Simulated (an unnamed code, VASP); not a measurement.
**NiI2: VASP beside the unnamed code**

Aim: how closely do two programs agree when they are given the same cell, functional and k mesh? The cell is taken from a series of VASP runs on this material, whose earlier steps may have relaxed, scaled or displaced it; both programs get it as it stands. Other levels of theory on this material are compared in a session of their own.

Calculated with the unnamed code; plane waves, with VASP 6.6.1 beside it; band structure at PBE.

## Step 1: The starting structure

It takes space group R-3m (No. 166, trigonal). The conventional cell has a = 3.928 Å, b = 3.928 Å, c = 19.808 Å, α = 90.00°, β = 90.00°, γ = 120.00°. Nearest to I lie 3 Ni at 2.69 Å. Ni has 6 I at 2.69 Å nearest. Farther neighbours and most contacts between anions are not listed.

## Step 2: unnamed code: band structure, PBE

The unnamed code runs on its default PAW (the set named soft_2) files.

With cell and atoms fixed, the geometry can't cause a difference; cores, projectors, grids and the points listed under the comparison can.

input.yaml reads:

```yaml
crystal:
  lattice:
    - [1.9640000463, 1.1339159554, 6.602833]
    - [-1.9640000463, 1.1339159554, 6.602833]
    - [0.0, -4.5356638218, 13.205666]
  atoms:
    - { symbol: I, position: [0.73953845, 0.73953845, 0.369769225] }
    - { symbol: I, position: [0.73953845, 0.73953845, 0.869769225] }
    - { symbol: I, position: [0.26046155, 0.26046155, 0.130230775] }
    - { symbol: I, position: [0.26046155, 0.26046155, 0.630230775] }
    - { symbol: Ni, position: [0.0, 0.0, 0.0], spin: 1.0 }
    - { symbol: Ni, position: [0.0, 0.0, 0.5], spin: -1.0 }
hamiltonian:
  xc: pbe
  pseudopotentials: { kind: paw }
magnetization:
  spin_polarized: true
kpoints:
  mp_grid: { grid: [6, 6, 4] }
  band_path:
    path:
      - [0.0, 0.0, 0.0]
      - [0.14286, 0.14286, 0.0]
      - [0.35714, 0.35714, 0.0]
      - [0.5, 0.5, 0.0]
      - [0.28411, 0.28411, -0.51298]
      - [-0.03974, -0.03974, -1.28246]
      - [-0.25563, -0.25563, -1.79544]
      - [0.06821, 0.06821, -0.81168]
      - [0.28411, 0.28411, -0.15584]
      - [0.5, 0.5, 0.5]
      - [0.60082, 0.39918, 0.5]
      - [0.66804, 0.33196, 0.5]
      - [0.26475, -0.26475, 0.5]
      - [0.15128, -0.15128, 0.5]
      - [0.03782, -0.03782, 0.5]
      - [0.0, 0.0, 0.5]
      - [0.53813, 0.53813, 1.48376]
      - [1.07625, 1.07625, 2.46752]
      - [0.52241, 0.47759, 0.0]
      - [0.56722, 0.43278, 0.0]
      - [0.63443, 0.36557, 0.0]
      - [0.29414, -0.29414, 0.0]
      - [0.19609, -0.19609, 0.0]
      - [0.04902, -0.04902, 0.0]
      - [0.07143, 0.0, 0.0]
      - [0.28571, 0.0, 0.0]
      - [0.42857, 0.0, 0.0]
      - [0.42857, 0.0, 0.42857]
      - [0.21429, 0.0, 0.21429]
      - [0.0, 0.0, 0.0]
    npoints: 1
scf:
  occupations: { method: gaussian, width: 0.03 }
  n_extra_bands: 12
output:
  forces: true
  stress: true
  eigenvalues: true
```

The run is started by

```sh
> dft run input.yaml --threads 4 --pin off --max-ram 9216MiB --backend cpu --events-out ev --progress --plain --runs-dir out
```

Numbers of over 12 decimals in the logs are rounded to 6 here.

Log:

```text
scf.n_extra_bands = 12 over 52 filled bands (N_el = 104.0): the run solves 64 bands
Engine: dft, aarch64-unknown-linux-gnu
Pseudopotentials: kind: paw
Pseudopotential: I, paw, valence charge 17, recommended cutoff 420 eV (normal), I.paw
Pseudopotential: Ni, paw, valence charge 18, recommended cutoff 420 eV (normal), Ni.paw
Functional definition: PBE
  parameter kappa = 0.804
  parameter beta = 0.066725
  exchange = pbe_x(kappa = kappa, mu = beta*pi^2/3)
  correlation = pbe_c(beta = beta)
Crystal: 6 atoms, lattice volume = 176.455 Å³
Basis set: ecut = 420 eV, 3447 PW (Γ), exchange–correlation on 96×96×192 points (8 copies of the dense FFT grid, shifted against one another)
Bands: 64, of which v1, the nominal top of the filled ones, is band 52 counted from 1 (51 counted from 0)
Symmetry: 4 space group operations
Space group: C2/m (ITA 12), of the structure as read, at distance tolerance 5.6e-5 Å
Magnetic group: BNS 12.63 (UNI 70), of the structure as read, at distance tolerance 5.6e-5 Å
k-points: 47 of 144
Non-local potential: I, projectors of the file, l = 0: 2, l = 1: 2, l = 2: 2, l = 3: 2
Non-local potential: Ni, projectors of the file, l = 0: 3, l = 1: 2, l = 2: 3, l = 3: 1
PAW form: soft (Blöchl's): semilocal exchange-correlation on the pseudo side does not see the compensation charge
PAW one-centre angular grid: I, 590 points (default); XC on 64 Gauss nodes
PAW one-centre angular grid: Ni, 590 points (default); XC on 64 Gauss nodes
Initial density: superposition of atomic densities (chi_scale 0.1, normalization cell, long waves kept (reshape's long-wave potential 0.09 eV rms))
Starting moments: Σ|m| = 2 μB on 2 of 6 sites
Starting magnetic order: antiferromagnet; a translation exchanges its spin sublattices: spin-degenerate at every k-point
Initial wavefunctions: pseudopotential atomic-orbital guess
Functional: x = pbe(κ = 0.804, μ = 0.219515), c = pbe(β = 0.066725)
SCF iter   1: F=—  HF=-41729.291130 eV  |F-HF|=—  |Δ(HF+E_count)|=         —  Δρ=8.10e-2 (↑8.10e-2 ↓8.10e-2)  dr2=4.10e1  dr2_m=2.61e0  M=0.000 μB ∫|m|=0.444 μB  β_m=0.30  ethr=3.10e-3  ⟨swp⟩=7.4  Hψ=11928  notcnv=0  defer=13
Mixer restart at iter 1: flushing history
preconditioner: auto → Kerker (q_TF=auto, 2.498 Å⁻¹)  [metal: Δε(μ)=0.009 eV  Ē_g=9.124 eV  σ=0.030 eV  W_gap=0.17  n_scr=50 (ndim 8)  ℏωp=19.4 eV  f_vac=0.137  D(μ)=8.99/eV (n_scr^D=80)]
spin=Collinear: Kerker preconditioning applied to the charge; magnetization (m = ρ↑ − ρ↓) channel mixes plain (no charge-response kernel on spin).
SCF iter   2: F=—  HF=-41731.961233 eV  |F-HF|=—  |Δ(HF+E_count)|=    2.67e0  Δρ=2.17e-2 (↑2.17e-2 ↓2.17e-2)  dr2=5.83e0  dr2_m=2.32e-1  M=0.000 μB ∫|m|=2.140 μB  β_m=0.32  ethr=3.10e-3  ⟨swp⟩=4.0  Hψ=6673  notcnv=0  defer=303
SCF iter   3: F=—  HF=-41731.876634 eV  |F-HF|=—  |Δ(HF+E_count)|=   8.46e-2  Δρ=1.73e-2 (↑1.73e-2 ↓1.73e-2)  dr2=4.73e0  dr2_m=1.12e-1  M=0.000 μB ∫|m|=2.238 μB  β_m=0.45  ethr=3.10e-3  ⟨swp⟩=2.6  Hψ=3848  notcnv=0  defer=264
SCF iter   4: F=—  HF=-41731.433361 eV  |F-HF|=—  |Δ(HF+E_count)|=   4.43e-1  Δρ=2.19e-2 (↑2.19e-2 ↓2.19e-2)  dr2=1.06e0  dr2_m=3.70e-1  M=0.000 μB ∫|m|=3.226 μB  β_m=0.76  ethr=3.10e-3  ⟨swp⟩=3.3  Hψ=4551  notcnv=0  defer=266
SCF iter   5: F=—  HF=-41731.676242 eV  |F-HF|=—  |Δ(HF+E_count)|=   2.43e-1  Δρ=1.23e-2 (↑1.23e-2 ↓1.23e-2)  dr2=1.68e-1  dr2_m=2.12e-1  M=0.000 μB ∫|m|=3.300 μB  β_m=0.75  ethr=1.02e-3  ⟨swp⟩=2.3  Hψ=4523  notcnv=0  defer=314
SCF iter   6: F=—  HF=-41731.649287 eV  |F-HF|=—  |Δ(HF+E_count)|=         —  Δρ=4.85e-3 (↑4.85e-3 ↓4.85e-3)  dr2=4.14e-2  dr2_m=2.65e-2  M=0.000 μB ∫|m|=3.378 μB  β_m=0.75  ethr=1.61e-4  ⟨swp⟩=3.0  Hψ=4650  notcnv=0  defer=314
Mixer restart at iter 6: flushing history
SCF iter   7: F=—  HF=-41731.672950 eV  |F-HF|=—  |Δ(HF+E_count)|=   2.37e-2  Δρ=1.30e-3 (↑1.30e-3 ↓1.30e-3)  dr2=2.25e-2  dr2_m=8.32e-4  M=0.000 μB ∫|m|=3.377 μB  β_m=0.88  ethr=3.98e-5  ⟨swp⟩=2.0  Hψ=4302  notcnv=0  defer=334
SCF iter   8: F=—  HF=-41731.675895 eV  |F-HF|=—  |Δ(HF+E_count)|=   2.94e-3  Δρ=7.23e-4 (↑7.23e-4 ↓7.23e-4)  dr2=1.28e-2  dr2_m=9.39e-5  M=0.000 μB ∫|m|=3.375 μB  β_m=0.94  ethr=2.16e-5  ⟨swp⟩=2.0  Hψ=3244  notcnv=0  defer=334
SCF iter   9: F=—  HF=-41731.680823 eV  |F-HF|=—  |Δ(HF+E_count)|=   4.93e-3  Δρ=2.89e-3 (↑2.89e-3 ↓2.89e-3)  dr2=3.20e-2  dr2_m=1.57e-3  M=0.000 μB ∫|m|=3.400 μB  β_m=0.64  ethr=1.23e-5  ⟨swp⟩=2.7  Hψ=5739  notcnv=0  defer=334  recentre
SCF iter  10: F=—  HF=-41731.675474 eV  |F-HF|=—  |Δ(HF+E_count)|=   5.35e-3  Δρ=3.79e-4 (↑3.79e-4 ↓3.79e-4)  dr2=2.63e-3  dr2_m=9.62e-5  M=0.000 μB ∫|m|=3.385 μB  β_m=0.82  ethr=1.23e-5  ⟨swp⟩=2.0  Hψ=5608  notcnv=0  defer=334
SCF iter  11: F=—  HF=-41731.676123 eV  |F-HF|=—  |Δ(HF+E_count)|=   6.49e-4  Δρ=1.40e-4 (↑1.40e-4 ↓1.40e-4)  dr2=3.29e-4  dr2_m=3.96e-6  M=0.000 μB ∫|m|=3.393 μB  β_m=0.90  ethr=2.53e-6  ⟨swp⟩=2.0  Hψ=4398  notcnv=0  defer=334
SCF iter  12: F=—  HF=-41731.676214 eV  |F-HF|=—  |Δ(HF+E_count)|=   9.14e-5  Δρ=1.09e-4 (↑1.09e-4 ↓1.09e-4)  dr2=3.32e-5  dr2_m=9.40e-6  M=0.000 μB ∫|m|=3.392 μB  β_m=0.95  ethr=3.16e-7  ⟨swp⟩=2.0  Hψ=4076  notcnv=0  defer=334
SCF iter  13: F=—  HF=-41731.676254 eV  |F-HF|=—  |Δ(HF+E_count)|=   3.99e-5  Δρ=3.70e-5 (↑3.70e-5 ↓3.70e-5)  dr2=4.33e-6  dr2_m=1.17e-6  M=0.000 μB ∫|m|=3.391 μB  β_m=0.98  ethr=3.19e-8  ⟨swp⟩=2.0  Hψ=3981  notcnv=0  defer=334
SCF iter  14: F=—  HF=-41731.676257 eV  |F-HF|=—  |Δ(HF+E_count)|=   2.42e-6  Δρ=5.19e-6 (↑5.19e-6 ↓5.19e-6)  dr2=2.15e-7  dr2_m=4.21e-10  M=0.000 μB ∫|m|=3.391 μB  β_m=0.99  ethr=4.16e-9  ⟨swp⟩=2.0  Hψ=3944  notcnv=0  defer=334
SCF iter  15: F=—  HF=-41731.676257 eV  |F-HF|=—  |Δ(HF+E_count)|=   2.75e-7  Δρ=4.90e-6 (↑4.90e-6 ↓4.90e-6)  dr2=1.03e-7  dr2_m=1.68e-8  M=0.000 μB ∫|m|=3.391 μB  β_m=0.99  ethr=2.07e-10  ⟨swp⟩=2.0  Hψ=4136  notcnv=0  defer=334
SCF iter  16: F=—  HF=-41731.676257 eV  |F-HF|=—  |Δ(HF+E_count)|=   3.52e-8  Δρ=2.70e-6 (↑2.70e-6 ↓2.70e-6)  dr2=3.72e-8  dr2_m=3.31e-9  M=0.000 μB ∫|m|=3.391 μB  β_m=0.96  ethr=9.90e-11  ⟨swp⟩=2.0  Hψ=3898  notcnv=0  defer=334
SCF iter  17: F=-41731.676257 eV  HF=-41731.676257 eV  |F-HF|=3.20e-10  |Δ(HF+E_count)|=   1.53e-9  Δρ=3.94e-7 (↑3.94e-7 ↓3.94e-7)  dr2=9.95e-10  dr2_m=8.82e-11  M=0.000 μB ∫|m|=3.391 μB  ethr=3.58e-11  ⟨swp⟩=12.4  Hψ=14999  notcnv=0
SCF 1 converged in 17 iterations: F = -41731.676257 eV  dr2 = 9.95e-10
  greatest PAW one-centre occupation: 1.002 electrons in one spin orbital (limit 2), on the Ni atom at site 5 (counted from 0), in its partial waves of l = 1
NSCF: frozen V_eff on 30 k-points
SCF converged after 17 iterations
Magnetization: 0.0000 μB (52.0000 up, 52.0000 down)
Absolute magnetization: 3.3855 μB (∫|ρ↑−ρ↓|, with the PAW one-centre terms)
Spin contamination: 1.9096 ħ² per cell (⟨S²⟩ above its minimum at these occupations)
Per-site moments (μB) at R_I (Å): [(-0.073265, 1.108904), (0.073265, 1.108904), (0.073265, 1.108904), (-0.073265, 1.108904), (1.204171, 1.108904), (-1.204171, 1.108904)]
Free energy (F): -41731.676257 eV
Harris-Foulkes:  -41731.676257 eV  (|F-HF|=3.20e-10)
Internal energy: -41731.676257 eV  (E = F + TS)
E sigma→0 (E₀):  -41731.676257 eV
Fermi energy:    8.348562 eV
--- Per-component energies (eV) ---
  E_band       = -2336.923522
  E_kinetic    = 1317.848164
  E_local      = -19712.108969  (includes V_loc(G=0)·N_el)
  E_nonlocal   = 922.547075
  E_hartree    = 9298.636043
  E_xc         = -678.440413
  E_vxc        = -728.576735  (∫ρ·V_xc dr)
  E_paw        = -22534.697240  (= ΣΔE_a)
  E_vpaw       = -2733.910143  (= ΣTr[D̂ρ^β])
  E_aug_tail   = 0.001049  (compensation charges beyond the density's cutoff)
  E_ewald      = -10345.461965
  E_smearing   = -0.000000  (= −TS)
  E_closure    = 0.000000  (closes the sum)
  Σ components = -41731.676257   (vs F -41731.676257, Δ=0.00e0)
--- Forces (eV/Å), atoms counted from 1 ---
  atom   1  I      0.00000000     0.00031316     0.54453713
  atom   2  I      0.00000000     0.00031316     0.54453713
  atom   3  I      0.00000000    -0.00031316    -0.54453713
  atom   4  I      0.00000000    -0.00031316    -0.54453713
  atom   5  Ni     0.00000000     0.00000000     0.00000000
  atom   6  Ni     0.00000000     0.00000000     0.00000000
  max |Σ_I F_I| component: 0.00e0 eV/Å
--- Stress (GPa, compression-positive) ---
        2.254496       0.000000       0.000000
        0.000000       2.072958      -0.024789
        0.000000      -0.024789       3.246596
  P = ⅓ Tr σ = 2.5247 GPa (25.247 kbar)
--- Band table (eV; the first three rows and the last of 94) ---
  k-point 0 ↑: bands = [... 48 lower, 7.2951, 7.4363, 7.7987, 8.0935, 8.9830, 9.0645, 11.4585, 11.9514, ... 8 higher]
  k-point 1 ↑: bands = [... 48 lower, 7.2393, 7.3937, 7.6258, 8.0369, 8.7009, 9.0283, 11.6210, 12.6428, ... 8 higher]
  k-point 2 ↑: bands = [... 48 lower, 7.1239, 7.1754, 7.6268, 7.9836, 8.5720, 9.0004, 12.1216, 12.1856, ... 8 higher]
  k-point 46 ↓: bands = [... 48 lower, 7.0793, 7.1980, 7.3808, 8.1363, 8.5138, 9.1291, 11.9314, 12.0032, ... 8 higher]
```

It took 27 s on 4 threads of Arm Neoverse V1, shared host; peak memory 1.2 GiB.

(Part 1 of 2 ends here.)

[Lines on the potential files, build, host, timing and source positions are cut from VASP's logs without a mark.]

[Logs are printed without paths, hosts, clocks, repeated set-up lines and the standing remarks that a program may print on its own settings, such as how far it seeks lower states.]

[Hosts, paths, dates, database ids (printed as entryN), source tags and the programs' standing remarks are cut or masked in the printed files.]
